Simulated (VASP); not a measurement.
A run of VASP 6.6.1:

File INCAR:

```
SYSTEM = Sb2Au
PREC = Normal
ENCUT = 420
EDIFF = 1E-5
ISMEAR = -5
SIGMA = 0.05
LREAL = Auto
LASPH = .TRUE.
NELM = 80
ALGO = Fast
ISIF = 2
LWAVE = .FALSE.
LCHARG = .FALSE.
GGA = BO
LUSE_VDW = .TRUE.
AGGAC = 0.0
PARAM1 = 0.1833333333
PARAM2 = 0.22
IBRION = 0
NSW = 30
POTIM = 2
TEBEG = 300
TEEND = 300
ISYM = 0
NELMIN = 4
RANDOM_SEED = 644124 0 0
MDALGO = 1
ANDERSEN_PROB = 0.1
```

KPOINTS

```
Automatic mesh
0
G
  3 3 3
  0 0 0
```

File POSCAR:

```
Sb2Au
1.0
    0.0000000000      6.6560000000      6.6560000000
    6.6560000000      0.0000000000      6.6560000000
    3.3280000000      3.3280000000      0.0000000000
Au Sb
4 8
Cartesian
    0.0000000000      0.0000000000      0.0000000000
    3.3280000000      0.0000000000      3.3280000000
    0.0000000000      3.3280000000      3.3280000000
    3.3280000000      3.3280000000      6.6560000000
    4.9920000000      4.9920000000      4.9920000000
    8.3200000000      4.9920000000      8.3200000000
    4.9920000000      8.3200000000      8.3200000000
    8.3200000000      8.3200000000     11.6480000000
    1.6640000000      1.6640000000      1.6640000000
    4.9920000000      1.6640000000      4.9920000000
    1.6640000000      4.9920000000      4.9920000000
    4.9920000000      4.9920000000      8.3200000000
```

Potentials or basis: VASP PAW PBE potentials, release 64 (Au, Sb).

Launch:

```sh
$ cat potpaw_PBE.64/Au/POTCAR potpaw_PBE.64/Sb/POTCAR > POTCAR
$ mpirun -np 1 vasp_std > vasp.out
```

Hardware: 1 thread of Intel(R) Xeon(R) Platinum 8488C (Sapphire Rapids), on a shared host.

Problem. How long does it take, and how much memory?

Solution. It took 22 min on 1 thread of Intel(R) Xeon(R) Platinum 8488C (Sapphire Rapids), on a shared host, peak memory 0.72 GiB. Counts: scf iterations 135, k points 14, ion steps 30.
